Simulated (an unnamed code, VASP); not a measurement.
# Sn2ClF3 (P2_13) in two plane-wave programs, part 2 of 2

Aim: how closely do two programs agree when they are given the same cell, functional and k mesh? The cell is taken from a series of runs on this material, whose earlier steps may have relaxed, scaled, displaced or heated it; both programs get it as it stands.

VASP 6.6.1 and the unnamed code.

So far: Starting point; VASP: relaxation of cell and atoms, r2SCAN.

**3. The unnamed code: relaxation of cell and atoms, r2SCAN**

Level of this step: the unnamed code beside VASP: Kohn-Sham DFT, plane waves, r2SCAN (unnamed code).

The unnamed code runs on its default PAW (the set named soft_2) files.

The same cell, functional, mesh and smearing now go to the unnamed code.

File input.yaml:

```yaml
crystal:
  lattice:
    - [7.7962356, 0.0, 0.0]
    - [0.0, 7.7962356, 0.0]
    - [0.0, 0.0, 7.7962356]
  atoms:
    - { symbol: Sn, position: [0.09947106, 0.90052894, 0.40052894] }
    - { symbol: Sn, position: [0.40052894, 0.09947106, 0.90052894] }
    - { symbol: Sn, position: [0.90052894, 0.40052894, 0.09947106] }
    - { symbol: Sn, position: [0.59947106, 0.59947106, 0.59947106] }
    - { symbol: Sn, position: [0.56968991, 0.06968991, 0.43031009] }
    - { symbol: Sn, position: [0.06968991, 0.43031009, 0.56968991] }
    - { symbol: Sn, position: [0.43031009, 0.56968991, 0.06968991] }
    - { symbol: Sn, position: [0.93031009, 0.93031009, 0.93031009] }
    - { symbol: Cl, position: [0.25937799, 0.25937799, 0.25937799] }
    - { symbol: Cl, position: [0.74062201, 0.75937799, 0.24062201] }
    - { symbol: Cl, position: [0.75937799, 0.24062201, 0.74062201] }
    - { symbol: Cl, position: [0.24062201, 0.74062201, 0.75937799] }
    - { symbol: F, position: [0.37100246, 0.88217383, 0.37360753] }
    - { symbol: F, position: [0.87100246, 0.61782617, 0.62639247] }
    - { symbol: F, position: [0.62899754, 0.38217383, 0.12639247] }
    - { symbol: F, position: [0.12899754, 0.11782617, 0.87360753] }
    - { symbol: F, position: [0.38217383, 0.12639247, 0.62899754] }
    - { symbol: F, position: [0.88217383, 0.37360753, 0.37100246] }
    - { symbol: F, position: [0.61782617, 0.62639247, 0.87100246] }
    - { symbol: F, position: [0.87360753, 0.12899754, 0.11782617] }
    - { symbol: F, position: [0.62639247, 0.87100246, 0.61782617] }
    - { symbol: F, position: [0.12639247, 0.62899754, 0.38217383] }
    - { symbol: F, position: [0.37360753, 0.37100246, 0.88217383] }
    - { symbol: F, position: [0.11782617, 0.87360753, 0.12899754] }
basis:
  ecutwfc: 500
  xc_grid: 2
hamiltonian:
  xc: r2scan
kpoints:
  mp_grid: { grid: [4, 4, 4] }
scf:
  occupations: { method: fermi_dirac, width: 0.01 }
  max_iter: 150
output:
  forces: true
  stress: true
relax:
  f_tol: 0.01
  max_steps: 60
  cell: {}
checkpoint:
  write: "../r2scan.run"
  compress: false
  write_wavefunctions: false
  write_every: 100000
```

Started as:

```console
$ dft run input.yaml --threads 4 --pin off --max-ram 5652MiB --backend cpu --events-out ev --progress --plain --runs-dir out
```

Numbers of over 12 decimals in the logs are rounded to 6 here.

What it wrote:

```text
Engine: dft, aarch64-unknown-linux-gnu
Pseudopotentials: kind: paw
Pseudopotential: Sn, paw, valence charge 14, recommended cutoff 500 eV (meta_gga), Sn.paw
Pseudopotential: Cl, paw, valence charge 7, recommended cutoff 500 eV (meta_gga), Cl.paw
Pseudopotential: F, paw, valence charge 7, recommended cutoff 500 eV (meta_gga), F.paw
Functional definition: r2SCAN
  parameter k0 = 0.174
  parameter k1 = 0.065
  parameter a1 = 4.9479
  exchange = r2scan_x(k0 = k0, k1 = k1, a1 = a1)
  correlation = r2scan_c
Crystal: 24 atoms, lattice volume = 473.865 Å³
Basis set: ecut = 500 eV, 12053 PW (Γ), exchange–correlation on 120×120×120 points (8 copies of the dense FFT grid, shifted against one another)
Bands: 136, of which v1, the nominal top of the filled ones, is band 112 counted from 1 (111 counted from 0)
Symmetry: 12 space group operations
Space group: P213 (ITA 198), of the structure as read, at distance tolerance 7.8e-5 Å
k-points: 11 of 64 (time reversal used)
Non-local potential: Sn, projectors of the file, l = 0: 2, l = 1: 2, l = 2: 2, l = 3: 2
Non-local potential: Cl, projectors of the file, l = 0: 2, l = 1: 2, l = 2: 2
Non-local potential: F, projectors of the file, l = 0: 2, l = 1: 2, l = 2: 1
PAW form: soft (Blöchl's): semilocal exchange-correlation on the pseudo side does not see the compensation charge
PAW frozen core: Sn, regenerated for the run's functional (the file was generated under x = pbe(κ = 0.804, μ = 0.219515), c = pbe(β = 0.066725))
PAW frozen core: Cl, regenerated for the run's functional (the file was generated under x = pbe(κ = 0.804, μ = 0.219515), c = pbe(β = 0.066725))
PAW frozen core: F, regenerated for the run's functional (the file was generated under x = pbe(κ = 0.804, μ = 0.219515), c = pbe(β = 0.066725))
PAW one-centre angular grid: Sn, 590 points (default); XC on 249 of its mesh's 2787 points in the sphere
PAW one-centre angular grid: Cl, 302 points (default); XC on 160 Gauss nodes
PAW one-centre angular grid: F, 302 points (default); XC on 160 Gauss nodes
Initial density: superposition of atomic densities (neutral atoms: chi_scale 0, normalization atom), corrected by the library's trained network
Initial wavefunctions: pseudopotential atomic-orbital guess
Functional: x = r2scan, c = r2scan; τ floored in thin density (d = 2e-4 eV/Å³)
SCF iter   1: F=—  HF=-62376.034393 eV  |F-HF|=—  |Δ(HF+E_count)|=         —  Δρ=7.18e-3  dr2=2.07e-1  dr2_τ=3.93e-1  ethr=1.77e-3  ⟨swp⟩=6.0  Hψ=5767  notcnv=0  defer=4
preconditioner: auto → Resta (q_TF=auto, 2.408 Å⁻¹)  ε∞=2.9  [insulator: Δε(μ)=4.024 eV  Ē_g=18.327 eV  σ=0.010 eV  W_gap=1.00  n_scr=92 (ndim 8)  ℏωp=25.5 eV  f_vac=0.076  D(μ)=0.00/eV (n_scr^D=0)  ε∞_Penn≈2.9]
SCF iter   2: F=—  HF=-62376.284807 eV  |F-HF|=—  |Δ(HF+E_count)|=   2.50e-1  Δρ=3.86e-3  dr2=4.84e-2  dr2_τ=3.32e-3  ethr=9.26e-5  ⟨swp⟩=2.0  Hψ=3039  notcnv=0  defer=184
SCF iter   3: F=—  HF=-62376.283209 eV  |F-HF|=—  |Δ(HF+E_count)|=   1.60e-3  Δρ=1.09e-3  dr2=5.05e-3  dr2_τ=4.33e-4  ethr=2.16e-5  ⟨swp⟩=3.0  Hψ=2492  notcnv=0  defer=118
automatic band count: iteration 3 solves 130 bands in place of 136: the levels show a gap, and the empty bands left out lie too high to hold charge; the band table lists the bands solved (type scf.n_extra_bands for more)
SCF iter   4: F=—  HF=-62376.282970 eV  |F-HF|=—  |Δ(HF+E_count)|=   2.39e-4  Δρ=2.84e-4  dr2=2.71e-4  dr2_τ=2.56e-5  ethr=2.26e-6  ⟨swp⟩=2.0  Hψ=2624  notcnv=0  defer=118
SCF iter   5: F=—  HF=-62376.283013 eV  |F-HF|=—  |Δ(HF+E_count)|=   4.27e-5  Δρ=8.06e-5  dr2=2.65e-5  dr2_τ=1.81e-6  ethr=1.21e-7  ⟨swp⟩=2.0  Hψ=2544  notcnv=0  defer=118
SCF iter   6: F=—  HF=-62376.282795 eV  |F-HF|=—  |Δ(HF+E_count)|=   2.18e-4  Δρ=1.72e-5  dr2=1.35e-6  dr2_τ=1.07e-7  ethr=1.18e-8  ⟨swp⟩=2.1  Hψ=2144  notcnv=0  defer=118
SCF iter   7: F=-62376.282795 eV  HF=-62376.282795 eV  |F-HF|=4.70e-8  |Δ(HF+E_count)|=   5.92e-7  Δρ=4.06e-6  dr2=9.62e-8  dr2_τ=6.49e-9  ethr=4.46e-11  ⟨swp⟩=4.0  Hψ=6751  notcnv=0
SCF 1 converged in 7 iterations: F = -62376.282795 eV  dr2 = 9.62e-8
  greatest PAW one-centre occupation: 0.994 electrons in one spin orbital (limit 2), on the Sn atom at site 7 (counted from 0), in its partial waves of l = 2
relax step   1: F+E_penalty+E_count = -62376.28279525 eV  Δ(F+E_penalty+E_count) = +0.000e0 eV  max|allowed force component| = 1.089e-1 eV/Å  Δτ_max = 0.0000 Å  P = -0.261 GPa  Ω = 473.865 Å³  (7 SCF iters, dr2 threshold 1.00e-7 eV, accepted)
[...]
relax step   4: F+E_penalty+E_count = -62376.29675864 eV  Δ(F+E_penalty+E_count) = -7.827e-5 eV  max|allowed force component| = 4.789e-3 eV/Å  Δτ_max = 0.0045 Å  P = -0.002 GPa  Ω = 479.820 Å³  energy of the carried Pulay correction = -2.366e-3 eV  (7 SCF iters, dr2 threshold 6.92e-9 eV, accepted)
[...]
relax step   5: F+E_penalty+E_count = -62376.29916649 eV  Δ(F+E_penalty+E_count) = -2.408e-3 eV  max|allowed force component| = 4.839e-3 eV/Å  Δτ_max = 0.0000 Å  P = -0.007 GPa  Ω = 479.820 Å³  stress off target by 6.56e-3 GPa  SCF on the basis re-selected at this cell (its energy is not comparable with the rows above)  (5 SCF iters)
basis re-selected at this cell: Δ(F+E_penalty+E_count) = -2.408e-3 eV, ΔP = -0.004 GPa vs the last step (what re-selecting the basis moved, of the pressure what is left beyond the Pulay correction that the steps carried, after the strain that the cell walked since its last selection, with what the two solves' SCF thresholds leave and, on support functions, any second-order correction that the steps lacked; it is no m [...]
SCF converged after 5 iterations
Free energy (F): -62376.299166 eV
Harris-Foulkes:  -62376.299166 eV  (|F-HF|=1.02e-10)
Internal energy: -62376.299166 eV  (E = F + TS)
E sigma→0 (E₀):  -62376.299166 eV
Fermi energy:    6.228324 eV
--- Per-component energies (eV) ---
  E_band       = -1818.482774
  E_kinetic    = 4616.278817
  E_local      = -18452.530358  (includes V_loc(G=0)·N_el)
  E_nonlocal   = 721.119223
  E_hartree    = 8781.198665
  E_xc         = -4368.456759
  E_vxc        = -2766.655941  (∫ρ·V_xc dr)
  E_paw        = -38350.202959  (= ΣΔE_a)
  E_vpaw       = -3680.940498  (= ΣTr[D̂ρ^β])
  E_aug_tail   = 0.012676  (compensation charges beyond the density's cutoff)
  E_vtau       = 181.836607  (kinetic-family band-sum trace: ∫τ·v_τ [+ j·A + Jᵃ·Aᵃ] dr)
  E_ewald      = -15328.678705
  E_core_change = 4.960233  (= ΣΔE_core)
  E_smearing   = -0.000000  (= −TS)
  E_closure    = 0.000000  (closes the sum)
  Σ components = -62376.299166   (vs F -62376.299166, Δ=0.00e0)
--- Forces (eV/Å), atoms counted from 1 ---
  atom   1  Sn     0.00483912    -0.00483912    -0.00483912
  atom   2  Sn    -0.00483912     0.00483912    -0.00483912
  atom   3  Sn    -0.00483912    -0.00483912     0.00483912
  atom   4  Sn     0.00483912     0.00483912     0.00483912
  atom   5  Sn     0.00386526     0.00386526    -0.00386526
  atom   6  Sn     0.00386526    -0.00386526     0.00386526
  atom   7  Sn    -0.00386526     0.00386526     0.00386526
  atom   8  Sn    -0.00386526    -0.00386526    -0.00386526
  atom   9  Cl     0.00132441     0.00132441     0.00132441
  atom  10  Cl    -0.00132441     0.00132441    -0.00132441
  atom  11  Cl     0.00132441    -0.00132441    -0.00132441
  atom  12  Cl    -0.00132441    -0.00132441     0.00132441
  atom  13  F     -0.00382505    -0.00072051    -0.00032678
  atom  14  F     -0.00382505     0.00072051     0.00032678
  atom  15  F      0.00382505    -0.00072051     0.00032678
  atom  16  F      0.00382505     0.00072051    -0.00032678
  atom  17  F     -0.00072051     0.00032678     0.00382505
  atom  18  F     -0.00072051    -0.00032678    -0.00382505
  atom  19  F      0.00072051     0.00032678    -0.00382505
  atom  20  F     -0.00032678     0.00382505     0.00072051
  atom  21  F      0.00032678    -0.00382505     0.00072051
  atom  22  F      0.00032678     0.00382505    -0.00072051
  atom  23  F     -0.00032678    -0.00382505    -0.00072051
  atom  24  F      0.00072051    -0.00032678     0.00382505
  max |Σ_I F_I| component: 1.31e-17 eV/Å
--- Stress (GPa, compression-positive) ---
       -0.006563       0.000000      -0.000000
        0.000000      -0.006563       0.000000
       -0.000000       0.000000      -0.006563
  P = ⅓ Tr σ = -0.0066 GPa (-0.066 kbar)
--- Relaxed structure (4 steps of the walk, 4 accepted, 1 SCFs on fresh bases) ---
  F+E_penalty+E_count = -62376.29916649 eV   max|allowed force component| = 4.839e-3 eV/Å   (the final SCF, on the basis selected at the relaxed cell)
  cell:  # Å, volume = 479.8201 Å³
    - [7.828757, 0, 0]
    - [0, 7.828757, 0]
    - [0, 0, 7.828757]
  atoms:
    - { symbol: Sn, position: [0.099198, 0.900802, 0.400802] }
    - { symbol: Sn, position: [0.400802, 0.099198, 0.900802] }
    - { symbol: Sn, position: [0.900802, 0.400802, 0.099198] }
    - { symbol: Sn, position: [0.599198, 0.599198, 0.599198] }
    - { symbol: Sn, position: [0.567004, 0.067004, 0.432996] }
    - { symbol: Sn, position: [0.067004, 0.432996, 0.567004] }
    - { symbol: Sn, position: [0.432996, 0.567004, 0.067004] }
    - { symbol: Sn, position: [0.932996, 0.932996, 0.932996] }
    - { symbol: Cl, position: [0.260681, 0.260681, 0.260681] }
    - { symbol: Cl, position: [0.739319, 0.760681, 0.239319] }
    - { symbol: Cl, position: [0.760681, 0.239319, 0.739319] }
    - { symbol: Cl, position: [0.239319, 0.739319, 0.760681] }
    - { symbol: F, position: [0.368460, 0.883208, 0.375851] }
    - { symbol: F, position: [0.868460, 0.616792, 0.624149] }
    - { symbol: F, position: [0.631540, 0.383208, 0.124149] }
    - { symbol: F, position: [0.131540, 0.116792, 0.875851] }
    - { symbol: F, position: [0.383208, 0.124149, 0.631540] }
    - { symbol: F, position: [0.883208, 0.375851, 0.368460] }
    - { symbol: F, position: [0.616792, 0.624149, 0.868460] }
    - { symbol: F, position: [0.875851, 0.131540, 0.116792] }
    - { symbol: F, position: [0.624149, 0.868460, 0.616792] }
    - { symbol: F, position: [0.124149, 0.631540, 0.383208] }
    - { symbol: F, position: [0.375851, 0.368460, 0.883208] }
    - { symbol: F, position: [0.116792, 0.875851, 0.131540] }
```

Run time: 2.1 min. Hardware: 4 threads of Arm Neoverse V2, shared host.

**4. Side by side**

Known differences besides the potentials themselves: VASP keeps PBE cores, the unnamed code makes them for the functional; the cutoff is 500 eV in the unnamed code and 660 eV in VASP; the unnamed code adds a Pulay correction to the stress that steers its cell, VASP none. Total energies have different zeros and are not compared.

Compared:

```tsv
quantity	unnamed code	VASP	difference
volume (Å³)	479.82	473.34	+1.37 %
edge a after relaxation, in the typed setting (Å)	7.829	7.793	+0.45 %
```

**5. Summary of results**

| Quantity | Value |
| --- | --- |
| difference in volume (relaxation of cell and atoms, r2SCAN) | 1.4 % |

In words: The difference in volume is 1.4 % (relaxation of cell and atoms, r2SCAN), beyond the 1.2 % picked in this series as the mark of a large difference, as far as the stopping tolerances let one tell. What causes the difference of the relaxation of cell and atoms, r2SCAN pair stays open here. How closely two codes agree says nothing of how well the functional describes the real material.

[Lines on the potential files, build, host, timing and source positions are cut from VASP's logs without a mark.]

[Logs are printed without paths, hosts, clocks, repeated set-up lines and the standing remarks that a program may print on its own settings, such as how far it seeks lower states.]

[Hosts, paths, dates, database ids (printed as entryN), source tags and the programs' standing remarks are cut or masked in the printed files.]

[VASP runs that did not converge can be left out without a line of their own.]
